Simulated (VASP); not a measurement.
# CoAg3C6N6 (P-31m) in VASP: notebook, part 2 of 2

VASP 6.6.1.

## (3) Relaxation of cell and atoms, PBE

File INCAR:

```
PREC = Accurate
ENCUT = 600
EDIFF = 1E-7
ISMEAR = 0
SIGMA = 0.03
LREAL = F
LASPH = T
NELM = 80
ALGO = Normal
ISIF = 3
LWAVE = F
LCHARG = F
GGA = PE
IBRION = 2
NSW = 90
EDIFFG = -0.005
KPAR = 4
```

File KPOINTS:

```
regular mesh
0
Gamma
  6 6 4
```

File POSCAR:

```
CoAg3C6N6                               
1.0
    7.5461500020     -0.0000000000     -0.0000000000
   -3.7730750011      6.5351576025      0.0000000000
   -0.0000000000      0.0000000000      6.6953426342
  Co              Ag              C               N             
     1     3     6     6
Direct
     0.0000000000000000    0.0000000000000000    0.0000000000000000
     0.5000000000000000    0.5000000000000000    0.5000000000000000
     0.0000000000000000    0.5000000000000000    0.5000000000000000
     0.5000000000000000    0.0000000000000000    0.5000000000000000
     0.8005598576451399    0.0000000000000001    0.8346210063447045
     0.1994401423548601    0.1994401423548602    0.8346210063447045
     0.0000000000000000    0.8005598576451397    0.8346210063447045
     0.8005598576451399    0.8005598576451399    0.1653789936552954
     0.1994401423548602    0.0000000000000000    0.1653789936552954
     0.0000000000000000    0.1994401423548602    0.1653789936552954
     0.6809643826103374    0.6809643826103374    0.2762268993187850
     0.0000000000000000    0.6809643826103375    0.7237731006812151
     0.3190356173896626    0.3190356173896625    0.7237731006812151
     0.6809643826103374    0.0000000000000001    0.7237731006812151
     0.3190356173896625    0.0000000000000000    0.2762268993187850
     0.0000000000000000    0.3190356173896626    0.2762268993187850
```

Potentials or basis: VASP PAW PBE potentials, release 64 (Co, Ag, C, N).

Launch:

```sh
$ cat potpaw_PBE.64/Co/POTCAR potpaw_PBE.64/Ag/POTCAR potpaw_PBE.64/C/POTCAR potpaw_PBE.64/N/POTCAR > POTCAR
$ mpirun -np 4 vasp_std > vasp.out
```

OUTCAR:

```text
PREC = Accurate
   ENCUT = 600
   EDIFF = 1E-7
   ISMEAR = 0
   LREAL = F
   LASPH = T
   NELM = 80
   ISIF = 3
   GGA = PE
   IBRION = 2
   NSW = 90
   EDIFFG = -0.005

 ion  position               nearest neighbor table
   1  0.000  0.000  0.000-   6 1.87   8 1.87   5 1.87   9 1.87   7 1.87  10 1.87
   2  0.500  0.500  0.500-  11 2.03  13 2.03
   3  0.000  0.500  0.500-  16 2.03  12 2.03
   4  0.500  0.000  0.500-  14 2.03  15 2.03
   5  0.801  0.000  0.835-  14 1.17   1 1.87
   6  0.199  0.199  0.835-  13 1.17   1 1.87
   7  0.000  0.801  0.835-  12 1.17   1 1.87
   8  0.801  0.801  0.165-  11 1.17   1 1.87
   9  0.199  0.000  0.165-  15 1.17   1 1.87
  10  0.000  0.199  0.165-  16 1.17   1 1.87
  11  0.681  0.681  0.276-   8 1.17   2 2.03
  12  0.000  0.681  0.724-   7 1.17   3 2.03
  13  0.319  0.319  0.724-   6 1.17   2 2.03
  14  0.681  0.000  0.724-   5 1.17   4 2.03
  15  0.319  0.000  0.276-   9 1.17   4 2.03
  16  0.000  0.319  0.276-  10 1.17   3 2.03

  LATTYP: Found a hexagonal cell.
 ALAT       =     7.5461500020
 C/A-ratio  =     0.8872527888

  Lattice vectors:

 A1 = (   7.5461500020,   0.0000000000,   0.0000000000)
 A2 = (  -3.7730750011,   6.5351576025,   0.0000000000)
 A3 = (   0.0000000000,   0.0000000000,   6.6953426342)

[... 193 lines left out ...]

 number of electron      96.0000001 magnetization

 Free energy of the ion-electron system (eV)
  ---------------------------------------------------
  ext. energy  EPLUGINS =         0.00000000
  ---------------------------------------------------
  free energy    TOTEN  =      -114.87070554 eV

  energy without entropy =     -114.87070554  energy(sigma->0) =     -114.87070554

------------------------ aborting loop because EDIFF is reached ----------------------------------------

  FORCE on cell =-STRESS in cart. coord.  units (eV):
  Direction    XX          YY          ZZ          XY          YZ          ZX
  --------------------------------------------------------------------------------------
  -------------------------------------------------------------------------------------
  Total        0.0656290      0.0656290     -0.0200632     -0.0000000     -0.0000000      0.0000000
  in kB        0.3184577      0.3184577     -0.0973544     -0.0000000     -0.0000000      0.0000000
  external PRESSURE =       0.1798537 kB  Pullay stress =       0.0000000 kB
[... 187 lines left out ...]
--------------------------------------- Ionic step        5  -------------------------------------------

 number of electron      96.0000001 magnetization

 Free energy of the ion-electron system (eV)
  ---------------------------------------------------
  ext. energy  EPLUGINS =         0.00000000
  ---------------------------------------------------
  free energy    TOTEN  =      -114.87075714 eV

  energy without entropy =     -114.87075714  energy(sigma->0) =     -114.87075714

 E-fermi :  -1.2417     XC(G=0):  -7.4433

 val. band max:       -1.3721746888   @ k =   0.0000   0.0000   0.5000
 cond. band min:       2.0436901652   @ k =   0.5000   0.0000   0.5000
 fundamental gap:      3.4158648539
 Fermi energy:        -1.2416668701

 k-point     1 :       0.0000    0.0000    0.0000
  band No.  band energies     occupation
      1     -18.0891      2.00000
      2     -17.9150      2.00000
      3     -17.9046      2.00000
      4     -17.9046      2.00000
      5     -17.8971      2.00000
      6     -17.8971      2.00000
[... 1472 lines left out ...]
  FREE ENERGIE OF THE ION-ELECTRON SYSTEM (eV)
  ---------------------------------------------------
  free  energy   TOTEN  =      -114.8707571380 eV

  energy  without entropy=     -114.8707571380  energy(sigma->0) =     -114.87075714

 reached required accuracy - stopping structural energy minimisation
```

OSZICAR:

```text
N       E                     dE             d eps       ncg     rms          rms(c)
DAV:   1     0.787448882740E+03    0.78745E+03   -0.47568E+04  2736   0.169E+03
DAV:   2    -0.130204507902E+02   -0.80047E+03   -0.75015E+03  2991   0.369E+02
DAV:   3    -0.127588338255E+03   -0.11457E+03   -0.11310E+03  3463   0.146E+02
[... 47 lines left out ...]
DAV:   2    -0.114870757822E+03    0.83954E-06   -0.79402E-06  3432   0.171E-02    0.506E-03
DAV:   3    -0.114870757598E+03    0.22408E-06   -0.16557E-06  3981   0.208E-02    0.523E-03
DAV:   4    -0.114870757291E+03    0.30692E-06   -0.73272E-07  3358   0.181E-02    0.180E-03
DAV:   5    -0.114870757189E+03    0.10184E-06   -0.13383E-07  2030   0.450E-03    0.116E-03
DAV:   6    -0.114870757138E+03    0.51465E-07   -0.47946E-08  1705   0.199E-03
   5 F= -.11487076E+03 E0= -.11487076E+03  d E =-.168912E-04
```

It took 7.9 min on 4 MPI ranks of Intel Xeon Platinum 8488C (Sapphire Rapids), shared host; peak memory 0.86 GiB.

Results:

| Property | Result |
| --- | --- |
| Free energy | -114.8708 eV |
| Relaxed volume | 20.64 Å³/atom |
| Relaxed cell | a = 7.548 Å, b = 7.548 Å, c = 6.695 Å, α = 90.00°, β = 90.00°, γ = 120.00° |
| Space group after relaxing (to 0.05 Å) | P-31m (No. 162) |
| Energy gained by relaxing | 0.0 meV/atom |
| Ionic steps | 5 |
| Pressure after relaxing | 0.0 GPa |
| Largest force after relaxing | 0.005 eV/Å |
| Band gap on the k mesh | 3.42 eV, indirect (least direct gap 3.50 eV) |

Forces on the atoms (eV/Å):
```
Co   0.000  0.000  0.000
Ag   0.000  0.000  0.000
Ag   0.000  0.000  0.000
Ag   0.000  0.000  0.000
C   -0.003  0.000 -0.002
C    0.001  0.002 -0.002
C    0.001 -0.002 -0.002
C   -0.001 -0.002  0.002
C    0.003  0.000  0.002
C   -0.001  0.002  0.002
N    0.001  0.002 -0.004
N   -0.001  0.002  0.004
N   -0.001 -0.002  0.004
N    0.002  0.000  0.004
N   -0.002  0.000 -0.004
N    0.001 -0.002 -0.004
```

Final structure:
```cif
data_structure
_symmetry_space_group_name_H-M 'P 1'
_symmetry_Int_Tables_number 1
_cell_length_a 7.5480
_cell_length_b 7.5480
_cell_length_c 6.6946
_cell_angle_alpha 90.000
_cell_angle_beta 90.000
_cell_angle_gamma 120.000
_cell_volume 330.31
loop_
_atom_site_label
_atom_site_type_symbol
_atom_site_fract_x
_atom_site_fract_y
_atom_site_fract_z
_atom_site_occupancy
Co1 Co 0.00000 0.00000 0.00000 1
Ag1 Ag 0.50000 0.50000 0.50000 1
Ag2 Ag 0.00000 0.50000 0.50000 1
Ag3 Ag 0.50000 0.00000 0.50000 1
C1 C 0.80048 0.00000 0.83459 1
C2 C 0.19952 0.19952 0.83459 1
C3 C 0.00000 0.80048 0.83459 1
C4 C 0.80048 0.80048 0.16541 1
C5 C 0.19952 0.00000 0.16541 1
C6 C 0.00000 0.19952 0.16541 1
N1 N 0.68090 0.68090 0.27627 1
N2 N 0.00000 0.68090 0.72373 1
N3 N 0.31910 0.31910 0.72373 1
N4 N 0.68090 0.00000 0.72373 1
N5 N 0.31910 0.00000 0.27627 1
N6 N 0.00000 0.31910 0.27627 1
```

Levels at points of the mesh, in eV from the valence-band top:
```csv
k point,band 45,band 46,band 47,band 48,band 49,band 50,band 51,band 52
"(0.00, 0.00, 0.00)",-0.49,-0.46,-0.07,-0.07,3.72,3.72,4.02,4.89
"(0.50, 0.00, 0.00)",-0.58,-0.53,-0.39,-0.05,3.59,3.78,4.44,4.73
"(0.00, 0.00, 0.50)",-0.84,-0.81,0.00,0.00,3.73,3.73,4.33,4.85
"(0.50, 0.00, 0.50)",-0.46,-0.45,-0.43,-0.09,3.42,3.66,4.54,4.92
```

Caveat: the standard files for N, O and F lose accuracy on very short bonds.

## (4) Relaxation of cell and atoms, PBE

File INCAR:

```
PREC = Accurate ; ENCUT = 300
EDIFF = 1E-6 ; ISMEAR = 0
SIGMA = 0.03 ; LREAL = F
LASPH = T ; NELM = 80
ALGO = Normal ; ISIF = 3
LWAVE = F ; LCHARG = F
GGA = PE ; IBRION = 2
NSW = 90 ; EDIFFG = -0.01
```

File KPOINTS:

```
Automatic mesh
0
Gamma
  3 3 2
```

File POSCAR:

```
CoAg3C6N6
1.0
    7.4889769639      0.0000000000      0.0000000000
   -3.7444884820      6.4856442991      0.0000000000
    0.0000000000      0.0000000000      6.8057920000
Co Ag C N
1 3 6 6
Direct
    0.0000000000      0.0000000000      0.0000000000
    0.5000000000      0.5000000000      0.5000000000
    0.0000000000      0.5000000000      0.5000000000
    0.5000000000      0.0000000000      0.5000000000
    0.7990050000      0.0000000000      0.8368080000
    0.2009950000      0.2009950000      0.8368080000
    0.0000000000      0.7990050000      0.8368080000
    0.7990050000      0.7990050000      0.1631920000
    0.2009950000      0.0000000000      0.1631920000
    0.0000000000      0.2009950000      0.1631920000
    0.6790180000      0.6790180000      0.2730560000
    0.0000000000      0.6790180000      0.7269440000
    0.3209820000      0.3209820000      0.7269440000
    0.6790180000      0.0000000000      0.7269440000
    0.3209820000      0.0000000000      0.2730560000
    0.0000000000      0.3209820000      0.2730560000
```

Potentials or basis: VASP PAW PBE potentials, release 64 (Co, Ag, C_s, N_s).

Launch:

```sh
$ cat potpaw_PBE.64/Co/POTCAR potpaw_PBE.64/Ag/POTCAR potpaw_PBE.64/C_s/POTCAR potpaw_PBE.64/N_s/POTCAR > POTCAR
$ mpirun -np 4 vasp_std > vasp.out
```

Wall time 3.8 min (4 MPI ranks of Intel Xeon 6975P-C (Granite Rapids), shared host); peak memory 0.18 GiB.

The run converged, but some of its settings lie outside the range that counts as converged, so its numbers aren't taken as properties of the crystal.

Results:

```
Free energy                            : -113.2825 eV
Relaxed volume                         : 20.17 Å³/atom
Relaxed cell                           : a = 7.371 Å, b = 7.371 Å, c = 6.857 Å, α = 90.00°, β = 90.00°, γ = 120.00°
Space group after relaxing (to 0.05 Å) : P-31m (No. 162)
Energy gained by relaxing              : 8.6 meV/atom
Ionic steps                            : 53
Largest force after relaxing           : 0.007 eV/Å
Band gap on the k mesh                 : 3.35 eV, indirect (least direct gap 3.43 eV)
```

Caveat: the k mesh is coarse (spacing up to 0.46 Å⁻¹), so the values aren't converged; the cutoff is under 1.25 times the usual one of these potentials, so pressure, stress and relaxed cells hold a basis-set (Pulay) error; the standard files for N, O and F lose accuracy on very short bonds; an odd mesh through Γ misses points on the zone boundary, where band edges often lie.

## (5) Relaxation of cell and atoms, PBE

This run uses another cell than the first one, of 20.17 Å³/atom, 0.976 times its volume.

File INCAR:

```
PREC = Accurate ; ENCUT = 300
EDIFF = 1E-7 ; ISMEAR = 0
SIGMA = 0.03 ; LREAL = F
LASPH = T ; NELM = 80
ALGO = Normal ; ISIF = 3
LWAVE = F ; LCHARG = F
GGA = PE ; IBRION = 2
NSW = 90 ; EDIFFG = -0.005
```

KPOINTS is that of step 4.

File POSCAR:

```
CoAg3C6N6                               
1.0
    7.3710993736      0.0000000000     -0.0000000000
   -3.6855496869      6.3835593114     -0.0000000000
   -0.0000000000     -0.0000000000      6.8570621397
  Co              Ag              C               N             
     1     3     6     6
Direct
     0.0000000000000000    0.0000000000000000    0.0000000000000000
     0.5000000000000000    0.5000000000000000    0.5000000000000000
     0.0000000000000000    0.5000000000000000    0.5000000000000000
     0.5000000000000000    0.0000000000000000    0.5000000000000000
     0.7971822230047366    0.9999999999999994    0.8380543906329239
     0.2028177769952637    0.2028177769952633    0.8380543906329239
     0.9999999999999998    0.7971822230047374    0.8380543906329239
     0.7971822230047364    0.7971822230047368    0.1619456093670762
     0.2028177769952634    0.0000000000000005    0.1619456093670762
     0.0000000000000002    0.2028177769952628    0.1619456093670762
     0.6748130479273919    0.6748130479273916    0.2741631862997938
     0.0000000000000002    0.6748130479273908    0.7258368137002060
     0.3251869520726079    0.3251869520726084    0.7258368137002060
     0.6748130479273917    0.0000000000000006    0.7258368137002060
     0.3251869520726082    0.9999999999999994    0.2741631862997938
     0.9999999999999998    0.3251869520726091    0.2741631862997938
```

Launch:

```sh
$ cat potpaw_PBE.64/Co/POTCAR potpaw_PBE.64/Ag/POTCAR potpaw_PBE.64/C_s/POTCAR potpaw_PBE.64/N_s/POTCAR > POTCAR
$ mpirun -np 4 vasp_std > vasp.out
```

Run time: 3.6 min. Hardware: 4 MPI ranks of Intel Xeon 6975P-C (Granite Rapids), shared host; peak memory 0.17 GiB.

These settings aren't checked as converged: the numbers below hold their error.

What came out:

- Free energy: -113.2576 eV
- Relaxed volume: 19.89 Å³/atom
- Relaxed cell: a = 7.275 Å, b = 7.275 Å, c = 6.943 Å, α = 90.00°, β = 90.00°, γ = 120.00°
- Space group after relaxing (to 0.05 Å): P-31m (No. 162)
- Energy gained by relaxing: 0.4 meV/atom
- Ionic steps: 43
- Largest force after relaxing: 0.003 eV/Å
- Band gap on the k mesh: 3.31 eV, indirect (least direct gap 3.40 eV)

Caveat: the k mesh is coarse (spacing up to 0.46 Å⁻¹), so the values aren't converged; the cutoff is under 1.25 times the usual one of these potentials, so pressure, stress and relaxed cells hold a basis-set (Pulay) error; the standard files for N, O and F lose accuracy on very short bonds; an odd mesh through Γ misses points on the zone boundary, where band edges often lie.
